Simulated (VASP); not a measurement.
BeSe (zinc blende): computed properties

All values below come from LDA (Ceperley-Alder, Perdew-Zunger), VASP's LDA PAW potentials (set 64) (plane waves; VASP).

- space group: F-43m (216)
- cell: a = b = c = 5.0871 Å, α = β = γ = 90.00°
- volume per atom: 16.46 Å³/atom
- band gap (over mesh and band path): 2.40 eV
- smallest direct gap (over mesh and band path): 4.44 eV
- Hill bulk modulus: 84.0 GPa
- Hill shear modulus: 56.5 GPa
- Poisson's ratio: 0.225
- band-edge character without spin-orbit coupling: indirect, Γ to X
- band gap with spin-orbit coupling: 2.25 eV
- density: 4.44 g/cm³
- mean ε∞ (DFPT): 6.14
- mean ε∞ (independent particles): 6.64
- mean static ε: 7.64
- optical Γ-point spectrum (without LO–TO splitting): 521 (×3) cm⁻¹
- C11: 138 GPa
- C12: 56.9 GPa
- C44: 70.5 GPa

```
CELL_PARAMETERS angstrom
      0.00000     2.54354     2.54354
      2.54354     0.00000     2.54354
      2.54354     2.54354     0.00000
ATOMIC_POSITIONS crystal
  Be 0.00000 0.00000 0.00000
  Se 0.25000 0.25000 0.25000
```

Measured: gap 4.00 eV (computed value without spin-orbit coupling off by -1.60 eV), as given by Das et al., (2018), arXiv:1807.05623; a 5.139 Å (computed value off by -1.0 %), as given by Fabio Bernardini et al., Physical review. B, Condensed matter (2000), arXiv:cond-mat/0007180. The calculation is for a static lattice, while the measured a holds thermal and zero-point effects, which are part of the difference.

The compound is BeSe in the zinc blende structure. It was relaxed first. Symmetry was kept, so distortions that lower it aren't found.
